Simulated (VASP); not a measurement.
# Ga15As16P (a cell with a defect) in VASP: a series of runs

The runs below take Ga15As16P (a cell with a defect) through single point, with PBE.

Everything below comes from runs of VASP 6.6.1. Logs are shortened: lines on timing, memory, paths and dates and some standing lists are left out, and cuts for length are marked.

## 1. The cell of the first run

The cell holds a defect, 32 atoms: a = 9.812 Å, b = 9.812 Å, c = 9.812 Å, α = 109.47°, β = 109.47°, γ = 109.47°.

## 2. Single point, PBE, collinear spin

INCAR

```
SYSTEM = Ga15As16P
  PREC = Accurate
  ENCUT = 400
  EDIFF = 1E-6
  ISMEAR = 0
  SIGMA = 0.01
  LREAL = Auto
  LASPH = .TRUE.
  NELM = 200
  ALGO = Normal
  ISIF = 2
  LWAVE = .FALSE.
  LCHARG = .FALSE.
  ISPIN = 2
  MAGMOM = 0.01 0.01 0.01 0.01 0.01 0.01 0.01 0.01 0.01 0.01 0.01 0.01 0.01 0.01 0.01 0.11 0 0.07 0 0 0.07 0.07 0 0 0 0 0.07 0 0 0 0 0
  LORBIT = 11
  NUPDOWN = 1.0
  GGA = PE
  NBANDS = 166
  NELECT = 279.0
  GGA_COMPAT = .FALSE.
```

KPOINTS

```
Automatic mesh
0
Gamma
  1 1 1
  0.25 0.25 0.25
```

POSCAR

```
Ga15As16P
1.0
   -5.6649742000      5.6649742000     -5.6649742000
    5.6649742000      5.6649742000      5.6649742000
    5.6649742000     -5.6649742000     -5.6649742000
Ga P As
15 1 16
Direct
   -0.0029686952     -0.0029686952     -0.0008755436
    0.0020931516      0.2500000000      0.7529686952
    0.0020931516      0.5029686952      0.5000000000
   -0.0029686952      0.7491244564      0.2470313048
    0.2500000000      0.0020931516      0.7529686952
    0.2500000000      0.5029686952      0.2520931516
    0.2500000000      0.7500000000      0.0000000000
    0.5029686952      0.0020931516      0.5000000000
    0.5029686952      0.2500000000      0.2520931516
    0.4979068484      0.4979068484      0.0008755436
    0.4979068484      0.7508755436      0.7479068484
    0.7491244564     -0.0029686952      0.2470313048
    0.7500000000      0.2500000000      0.0000000000
    0.7508755436      0.4979068484      0.7479068484
    0.7500000000      0.7500000000      0.5000000000
    0.2500000000      0.2500000000      0.5000000000
    0.0000198305      0.0000198305      0.7506195682
    0.0020162639      0.2500000000      0.5000000000
    0.0000198305      0.5006195682      0.2500198305
   -0.0006195682      0.7494002623     -0.0005997377
    0.2500000000      0.0020162639      0.5000000000
    0.2500000000      0.2500000000      0.2520162639
    0.2500000000      0.4999801695      0.0005997377
    0.2500000000      0.7505997377      0.7499801695
    0.5006195682      0.0000198305      0.2500198305
    0.4999801695      0.2500000000      0.0005997377
    0.4979837361      0.4979837361      0.7479837361
    0.4999801695      0.7505997377      0.5000000000
    0.7494002623     -0.0006195682     -0.0005997377
    0.7505997377      0.2500000000      0.7499801695
    0.7505997377      0.4999801695      0.5000000000
    0.7494002623      0.7494002623      0.2493804318
```

Potentials or basis: VASP PAW PBE potentials, release 64 (Ga_d, P, As).

The run is started by

```
$ cat potpaw_PBE.64/Ga_d/POTCAR potpaw_PBE.64/P/POTCAR potpaw_PBE.64/As/POTCAR > POTCAR
$ mpirun -np 1 vasp_std > vasp.out
```

OUTCAR:

```text
SYSTEM = Ga15As16P
   PREC = Accurate
   ENCUT = 400
   EDIFF = 1E-6
   ISMEAR = 0
   LREAL = Auto
   LASPH = .TRUE.
   NELM = 200
   ISIF = 2
   ISPIN = 2
   LORBIT = 11
   NUPDOWN = 1.0
   GGA = PE
   NELECT = 279.0

 ion  position               nearest neighbor table
   1  0.997  0.997  0.999-  20 2.44  29 2.44  17 2.46  22 2.48
   2  0.002  0.250  0.753-  17 2.44  23 2.44  30 2.46  18 2.48
   3  0.002  0.503  0.500-  19 2.44  24 2.44  31 2.46  18 2.48
   4  0.997  0.749  0.247-  20 2.44  32 2.44  19 2.46  21 2.48
   5  0.250  0.002  0.753-  17 2.44  26 2.44  24 2.46  21 2.48
   6  0.250  0.503  0.252-  19 2.44  28 2.44  23 2.46  22 2.48
[... 24 lines left out ...]
  31  0.751  0.500  0.500-   9 2.44  14 2.44  15 2.46   3 2.46
  32  0.749  0.749  0.249-   4 2.44  12 2.44  15 2.46  10 2.46

  LATTYP: Found a body centered cubic cell.
 ALAT       =    11.3299484000

  Lattice vectors:

 A1 = (  -5.6649742000,   5.6649742000,  -5.6649742000)
 A2 = (   5.6649742000,   5.6649742000,   5.6649742000)
 A3 = (   5.6649742000,  -5.6649742000,  -5.6649742000)

Analysis of symmetry for initial positions (statically):
=====================================================================
 Subroutine PRICEL returns:
 Original cell was already a primitive cell.

 Routine SETGRP: Setting up the symmetry group for a
 body centered cubic supercell.

 Subroutine GETGRP returns: Found 24 space group operations
 (whereof  2 operations were pure point group operations)
 out of a pool of 48 trial point group operations.

The static configuration has the point symmetry C_1h.
 The point group associated with its full space group is T_d .

Analysis of symmetry for dynamics (positions and initial velocities):
=====================================================================
 Subroutine PRICEL returns:
 Original cell was already a primitive cell.

 Routine SETGRP: Setting up the symmetry group for a
 body centered cubic supercell.

 Subroutine GETGRP returns: Found 24 space group operations
 (whereof  2 operations were pure point group operations)
 out of a pool of 48 trial point group operations.

The dynamic configuration has the point symmetry C_1h.
 The point group associated with its full space group is T_d .

Analysis of structural, dynamic, and magnetic symmetry:
=====================================================================
 Subroutine PRICEL returns:
 Original cell was already a primitive cell.

 Routine SETGRP: Setting up the symmetry group for a
 body centered cubic supercell.

 Subroutine GETGRP returns: Found 24 space group operations
 (whereof  2 operations were pure point group operations)
 out of a pool of 48 trial point group operations.

The overall configuration has the point symmetry C_1h.
 The point group associated with its full space group is T_d .

 Subroutine INISYM returns: Found 24 space group operations
 (whereof  2 operations are pure point group operations),
 and found     1 'primitive' translations

----------------------------------------------------------------------------------------

                                     Primitive cell

  volume of cell :     727.1999

  direct lattice vectors                    reciprocal lattice vectors
    -5.664974200  5.664974200 -5.664974200     0.000000000  0.088261655 -0.088261655
     5.664974200  5.664974200  5.664974200     0.088261655  0.088261655  0.000000000
     5.664974200 -5.664974200 -5.664974200     0.088261655  0.000000000 -0.088261655

  length of vectors
     9.812023138  9.812023138  9.812023138     0.124820830  0.124820830  0.124820830

  position of ions in fractional coordinates (direct lattice)
     0.997031305  0.997031305  0.999124456
     0.002093152  0.250000000  0.752968695
     0.002093152  0.502968695  0.500000000
     0.997031305  0.749124456  0.247031305
     0.250000000  0.002093152  0.752968695
     0.250000000  0.502968695  0.252093152
[... 24 lines left out ...]
     0.750599738  0.499980169  0.500000000
     0.749400262  0.749400262  0.249380432

  ion indices of the primitive-cell ions
   primitive index   ion index
                 1           1
                 2           2
                 3           3
                 4           4
                 5           5
                 6           6
[... 24 lines left out ...]
                31          31
                32          32

----------------------------------------------------------------------------------------

 KPOINTS: Automatic mesh

Automatic generation of k-mesh.
 Grid dimensions read from file:
 generate k-points for:    1    1    1

 Generating k-lattice:

  Cartesian coordinates                     Fractional coordinates (reciprocal lattice)
     0.000000000  0.088261655 -0.088261655     1.000000000  0.000000000  0.000000000
     0.088261655  0.088261655  0.000000000     0.000000000  1.000000000  0.000000000
     0.088261655  0.000000000 -0.088261655     0.000000000  0.000000000  1.000000000
[... 53 lines left out ...]
     AMIX_MAG =   1.60;   BMIX_MAG =  1.00
  volume/ion in A,a.u.               =      22.72       153.36
  Fermi-wavevector in a.u.,A,eV,Ry     =   1.189574  2.247970 19.253433  1.415087
  Thomas-Fermi vector in A             =   2.325679
   LORBIT       =     11    0 simple, 1 ext, 2 COOP (PROOUT), +10 PAW based schemes
   GGA     = PE    functional components
   LHFCALC =     F    Hartree Fock is set to
   AEXX    =    0.0000 exact exchange contribution
   IVDW    =     0    specifies the selected vdW correction
   LEPSILON=     F    determine dielectric tensor
   LRPA    =     F    only Hartree local field effects (RPA)
 spin polarized calculation
 Gauss-broadening in eV      SIGMA  =   0.01
  energy-cutoff  :      400.00
  volume of cell :      727.20
 maximum number of plane-waves:     13172
 NGX is ok and might be reduce to    64
   NGX = 31   NGY = 31   NGZ = 31

 number of electron     279.0000033 magnetization       0.9999932

 Free energy of the ion-electron system (eV)
  ---------------------------------------------------
  ext. energy  EPLUGINS =         0.00000000
  ---------------------------------------------------
  free energy    TOTEN  =      -134.43775086 eV

  energy without entropy =     -134.43775086  energy(sigma->0) =     -134.43775086

 E-fermi :   3.3895     XC(G=0):  -9.4920

 val. band max:        4.2287709689   @ k =   0.2500   0.2500   0.2500
 cond. band min:       4.3866645576   @ k =   0.2500   0.2500   0.2500
 fundamental gap:      0.1578935887
 Fermi energy:         4.3239645199

 spin component 1

 k-point     1 :       0.2500    0.2500    0.2500
  band No.  band energies     occupation
      1     -10.9588      1.00000
      2     -10.9422      1.00000
      3     -10.9422      1.00000
      4     -10.9422      1.00000
      5     -10.9404      1.00000
      6     -10.9404      1.00000
[... 143 lines left out ...]
    150       6.1411      0.00000
    151       6.1411      0.00000
 Fermi energy:         3.3895209339

 spin component 2

 k-point     1 :       0.2500    0.2500    0.2500
  band No.  band energies     occupation
      1     -10.9541      1.00000
      2     -10.9397      1.00000
      3     -10.9397      1.00000
      4     -10.9397      1.00000
      5     -10.9380      1.00000
      6     -10.9380      1.00000
[... 143 lines left out ...]
    150       6.1628      0.00000
    151       6.1628      0.00000
 [bands above 151 left out]

------------------------ aborting loop because EDIFF is reached ----------------------------------------

  FORCE on cell =-STRESS in cart. coord.  units (eV):
  Direction    XX          YY          ZZ          XY          YZ          ZX
  --------------------------------------------------------------------------------------
  -------------------------------------------------------------------------------------
  Total        5.9735819      5.9735819      5.9735819     -0.0000000     -0.0000000      0.0000000
  in kB       13.1610823     13.1610823     13.1610823     -0.0000000     -0.0000000      0.0000000
  external PRESSURE =      13.1610823 kB  Pullay stress =       0.0000000 kB

 VOLUME and BASIS-vectors are now :
 -----------------------------------------------------------------------------
  energy-cutoff  :      400.00
  volume of cell :      727.20
      direct lattice vectors                 reciprocal lattice vectors
    -5.664974200  5.664974200 -5.664974200     0.000000000  0.088261655 -0.088261655
     5.664974200  5.664974200  5.664974200     0.088261655  0.088261655  0.000000000
     5.664974200 -5.664974200 -5.664974200     0.088261655  0.000000000 -0.088261655

 POSITION                                       TOTAL-FORCE (eV/Angst)
 -----------------------------------------------------------------------------------
      5.66001      5.63630     -5.66001         0.002361      0.001004     -0.002361
      5.66993     -2.83745     -2.86116        -0.002361      0.002361      0.001004
      5.66993      0.02868      0.00496        -0.002361     -0.001004     -0.002361
     -0.00496      8.49250     -2.80381         0.002361      0.002361     -0.001004
      2.86116     -2.83745     -5.66993        -0.001004      0.002361      0.002361
      2.86116      2.83745      0.00496        -0.001004     -0.002361     -0.002361
[... 24 lines left out ...]
      1.41273      4.25202     -4.25224        -0.007619      0.002779     -0.007619
      1.41273      7.07793     -1.41273        -0.007619     -0.002779      0.007619
 -----------------------------------------------------------------------------------
    total drift:                                0.000000     -0.000002     -0.000000

  FREE ENERGIE OF THE ION-ELECTRON SYSTEM (eV)
  ---------------------------------------------------
  free  energy   TOTEN  =      -134.4377508631 eV

  energy  without entropy=     -134.4377508631  energy(sigma->0) =     -134.43775086

 total charge

# of ion       s       p       d       tot
------------------------------------------
    1        0.868   0.795   9.994  11.657
    2        0.868   0.795   9.994  11.657
    3        0.868   0.795   9.994  11.657
    4        0.868   0.795   9.994  11.657
    5        0.868   0.795   9.994  11.657
    6        0.868   0.795   9.994  11.657
[... 24 lines left out ...]
   31        1.198   1.610   0.030   2.838
   32        1.198   1.610   0.030   2.838
--------------------------------------------------
tot         33.378  38.672 150.405 222.456

 magnetization (x)

# of ion       s       p       d       tot
------------------------------------------
    1        0.004   0.002   0.001   0.007
    2        0.004   0.002   0.001   0.007
    3        0.004   0.002   0.001   0.007
    4        0.004   0.002   0.001   0.007
    5        0.004   0.002   0.001   0.007
    6        0.004   0.002   0.001   0.007
[... 24 lines left out ...]
   31        0.002   0.002   0.001   0.004
   32        0.002   0.002   0.001   0.004
--------------------------------------------------
tot          0.232   0.276   0.024   0.533
```

Wall time 15 min (1 thread of Intel Xeon 8259CL, shared host); peak memory 0.8 GiB.

Results:

| Quantity | Value |
| --- | --- |
| Free energy | -134.4378 eV |
| Largest force | 0.011 eV/Å |
| Net moment | 1.00 μB per cell |
| Site moments | Ga +0.01; P +0.10; As +0.00, +0.06 (each value once) μB |
| Valence electrons inside the program's atomic spheres | Ga 11.66, 11.65 (each value once); P 2.40; As 2.84, 2.79 (each value once) |

Forces in eV/Å, atoms in the order of the input:
```
Ga   0.002  0.001 -0.002
Ga  -0.002  0.002  0.001
Ga  -0.002 -0.001 -0.002
Ga   0.002  0.002 -0.001
Ga  -0.001  0.002  0.002
Ga  -0.001 -0.002 -0.002
Ga   0.000  0.000  0.000
Ga   0.002 -0.001  0.002
Ga   0.002 -0.002  0.001
Ga  -0.002  0.001  0.002
Ga  -0.002 -0.002 -0.001
Ga   0.001  0.002 -0.002
Ga   0.000  0.000  0.000
Ga   0.001 -0.002  0.002
Ga   0.000  0.000  0.000
P    0.000  0.000  0.000
As   0.008 -0.003 -0.008
As  -0.001  0.001 -0.001
As   0.008  0.008  0.003
As  -0.003 -0.008  0.008
As   0.001  0.001  0.001
As   0.001 -0.001 -0.001
As   0.003 -0.008 -0.008
As   0.003  0.008  0.008
As  -0.003  0.008 -0.008
As   0.008 -0.008 -0.003
As  -0.001 -0.001  0.001
As   0.008  0.003  0.008
As  -0.008 -0.008  0.003
As  -0.008  0.008 -0.003
As  -0.008  0.003 -0.008
As  -0.008 -0.003  0.008
```

Caveat: the k points lie up to 0.78 Å⁻¹ apart; the cell carries a net charge on a neutralising background, which shifts energy and pressure; the cell is charged against a uniform background, so pressure and absolute levels hang on convention; the total moment is fixed, so each spin has its own Fermi level.

## 3. Single point, PBE, collinear spin

INCAR

```
SYSTEM = Ga15As16P
PREC     = Accurate       ! precision mode
ENCUT    = 400            ! plane-wave cutoff, eV
EDIFF    = 1E-6           ! SCF threshold, eV
ISMEAR   = 0              ! smearing method
SIGMA    = 0.01           ! smearing width, eV
LREAL    = Auto         
LASPH    = .TRUE.         ! aspherical terms in the spheres
NELM     = 200            ! most SCF steps
ALGO     = Normal         ! electronic algorithm
ISIF     = 2              ! what is computed and relaxed
LWAVE    = .FALSE.        ! write WAVECAR
LCHARG   = .FALSE.        ! write CHGCAR
ISPIN    = 2              ! spin polarisation
MAGMOM   = 0.02 0.02 0.02 0.02 0.02 0.02 0.03 0.02 0.02 0.02 0.02 0.02 0.03 0.02 0.03 0.21 0.02 0.08 0.02 0.02 0.08 0.08 0.02 0.02 0.02 0.02 0.08 0.02 0.02 0.02 0.02 0.02 ! initial moments
LORBIT   = 11             ! projections on sites
NUPDOWN  = 2.0            ! fixed moment
GGA      = PE             ! functional
NBANDS   = 166            ! bands
GGA_COMPAT= .FALSE.
```

KPOINTS is that of step 2.

POSCAR

```
Ga15As16P
1.0
   -5.6649742000      5.6649742000     -5.6649742000
    5.6649742000      5.6649742000      5.6649742000
    5.6649742000     -5.6649742000     -5.6649742000
Ga P As
15 1 16
Direct
   -0.0021211107     -0.0021211107     -0.0000891893
    0.0020319214      0.2500000000      0.7521211107
    0.0020319214      0.5021211107      0.5000000000
   -0.0021211107      0.7499108107      0.2478788893
    0.2500000000      0.0020319214      0.7521211107
    0.2500000000      0.5021211107      0.2520319214
    0.2500000000      0.7500000000      0.0000000000
    0.5021211107      0.0020319214      0.5000000000
    0.5021211107      0.2500000000      0.2520319214
    0.4979680786      0.4979680786      0.0000891893
    0.4979680786      0.7500891893      0.7479680786
    0.7499108107     -0.0021211107      0.2478788893
    0.7500000000      0.2500000000      0.0000000000
    0.7500891893      0.4979680786      0.7479680786
    0.7500000000      0.7500000000      0.5000000000
    0.2500000000      0.2500000000      0.5000000000
   -0.0001141024     -0.0001141024      0.7508547322
    0.0029873806      0.2500000000      0.5000000000
   -0.0001141024      0.5008547322      0.2498858976
   -0.0008547322      0.7490311654     -0.0009688346
    0.2500000000      0.0029873806      0.5000000000
    0.2500000000      0.2500000000      0.2529873806
    0.2500000000      0.5001141024      0.0009688346
    0.2500000000      0.7509688346      0.7501141024
    0.5008547322     -0.0001141024      0.2498858976
    0.5001141024      0.2500000000      0.0009688346
    0.4970126194      0.4970126194      0.7470126194
    0.5001141024      0.7509688346      0.5000000000
    0.7490311654     -0.0008547322     -0.0009688346
    0.7509688346      0.2500000000      0.7501141024
    0.7509688346      0.5001141024      0.5000000000
    0.7490311654      0.7490311654      0.2491452678
```

Potentials or basis: VASP PAW PBE potentials, release 64 (Ga_d, P, As).

The run is started by

```
$ cat potpaw_PBE.64/Ga_d/POTCAR potpaw_PBE.64/P/POTCAR potpaw_PBE.64/As/POTCAR > POTCAR
$ mpirun -np 1 vasp_std > vasp.out
```

Wall time 14 min (1 thread of Intel Xeon 8259CL, shared host); peak memory 0.81 GiB.

Results (log left out):

```
Free energy                                           : -129.3758 eV
Pressure                                              : 3.8 GPa
Largest force                                         : 0.010 eV/Å
Net moment                                            : 2.00 μB per cell
Site moments                                          : Ga +0.02, +0.04 (each value once); P +0.17; As +0.01, +0.08 (each value once) μB
Valence electrons inside the program's atomic spheres : Ga 11.67; P 2.41; As 2.85, 2.81 (each value once)
```

Forces in eV/Å, atoms in the order of the input:
```
Ga   0.000  0.001  0.000
Ga   0.000  0.000  0.001
Ga   0.000 -0.001  0.000
Ga   0.000  0.000 -0.001
Ga  -0.001  0.000  0.000
Ga  -0.001  0.000  0.000
Ga   0.000  0.000  0.000
Ga   0.000 -0.001  0.000
Ga   0.000  0.000  0.001
Ga   0.000  0.001  0.000
Ga   0.000  0.000 -0.001
Ga   0.001  0.000  0.000
Ga   0.000  0.000  0.000
Ga   0.001  0.000  0.000
Ga   0.000  0.000  0.000
P    0.000  0.000  0.000
As   0.003 -0.009 -0.003
As   0.003 -0.003  0.003
As   0.003  0.003  0.009
As  -0.009 -0.003  0.003
As  -0.003 -0.003 -0.003
As  -0.003  0.003  0.003
As   0.009 -0.003 -0.003
As   0.009  0.003  0.003
As  -0.009  0.003 -0.003
As   0.003 -0.003 -0.009
As   0.003  0.003 -0.003
As   0.003  0.009  0.003
As  -0.003 -0.003  0.009
As  -0.003  0.003 -0.009
As  -0.003  0.009 -0.003
As  -0.003 -0.009  0.003
```

Caveat: the k points lie up to 0.78 Å⁻¹ apart; the total moment is fixed, so each spin has its own Fermi level.
